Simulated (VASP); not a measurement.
Here is a VASP 6.6.1 calculation.

Contents of INCAR:

```
PREC     = Accurate       # precision mode
ENCUT    = 520            # plane-wave cutoff, eV
EDIFF    = 1E-6           # SCF threshold, eV
ISMEAR   = 1              # smearing method
SIGMA    = 0.15           # smearing width, eV
LREAL    = Auto         
LASPH    = True           # aspherical terms in the spheres
NELM     = 60             # most SCF steps
ALGO     = Fast           # electronic algorithm
ISIF     = 2              # what is computed and relaxed
LWAVE    = False          # write WAVECAR
LCHARG   = False          # write CHGCAR
GGA      = PE             # functional
NBANDS   = 96             # bands
```

The input KPOINTS:

```
regular mesh
0
Gamma
  2 2 2
```

Contents of POSCAR:

```
Y8Au7
1.0
    7.2037280000      0.0000000000      0.0000000000
    0.0000000000      7.2037280000      0.0000000000
    0.0000000000      0.0000000000      7.2037280000
Au Y
7 8
Direct
    0.0000130488      0.0003859113      0.0044042474
   -0.0000123547      0.0002877677      0.4870639202
   -0.0000448379      0.5002680557      0.0322140147
   -0.0000367865      0.5004807233      0.4576891299
    0.4999801492      0.0003467649      0.6179977923
    0.4999838972      0.5003381582      0.0043838413
    0.4999915322      0.5003550939      0.4870869639
    0.2550355871      0.2452934092      0.2473721940
    0.2413144972      0.2590279644      0.7559623295
    0.2550669598      0.7554274676      0.2473015361
    0.2412907595      0.7416797247      0.7559657999
    0.7449055545      0.2452875789      0.2473816335
    0.7586756468      0.2590049208      0.7559591367
    0.7449055545      0.7554291334      0.2472786313
    0.7586549631      0.7416465475      0.7559308180
```

Potentials or basis: VASP PAW PBE potentials, release 64 (Au, Y_sv).

Command:

```bash
$ cat potpaw_PBE.64/Au/POTCAR potpaw_PBE.64/Y_sv/POTCAR > POTCAR
$ mpirun -np 1 vasp_std > vasp.out
```

Q: Estimate the band gap on the k mesh.

A: None (metal or under the smearing width).

Q: Estimate the largest force.

A: 1.664 eV/Å.

Forces in eV/Å, atoms in the order of the input:
```
Au   0.000  0.000  0.047
Au   0.000  0.000  0.104
Au   0.000  0.001  0.003
Au   0.000 -0.001  0.091
Au   0.000 -0.001 -1.664
Au   0.000  0.000  0.048
Au   0.000  0.000  0.103
Y   -0.034  0.034  0.107
Y    0.151 -0.151  0.209
Y   -0.033 -0.034  0.107
Y    0.151  0.151  0.209
Y    0.034  0.034  0.107
Y   -0.151 -0.151  0.210
Y    0.033 -0.033  0.107
Y   -0.151  0.151  0.210
```

Caveat: the k mesh is coarse (spacing up to 0.44 Å⁻¹), so the values aren't converged. Spin-orbit coupling is left out, which matters for the levels of Au.

The PBE single point behind this (15 atoms in its input) needed 11 min (wall time) on one MPI rank of Intel Xeon 6975P-C (Granite Rapids). The host was shared with other jobs, which can slow a run.
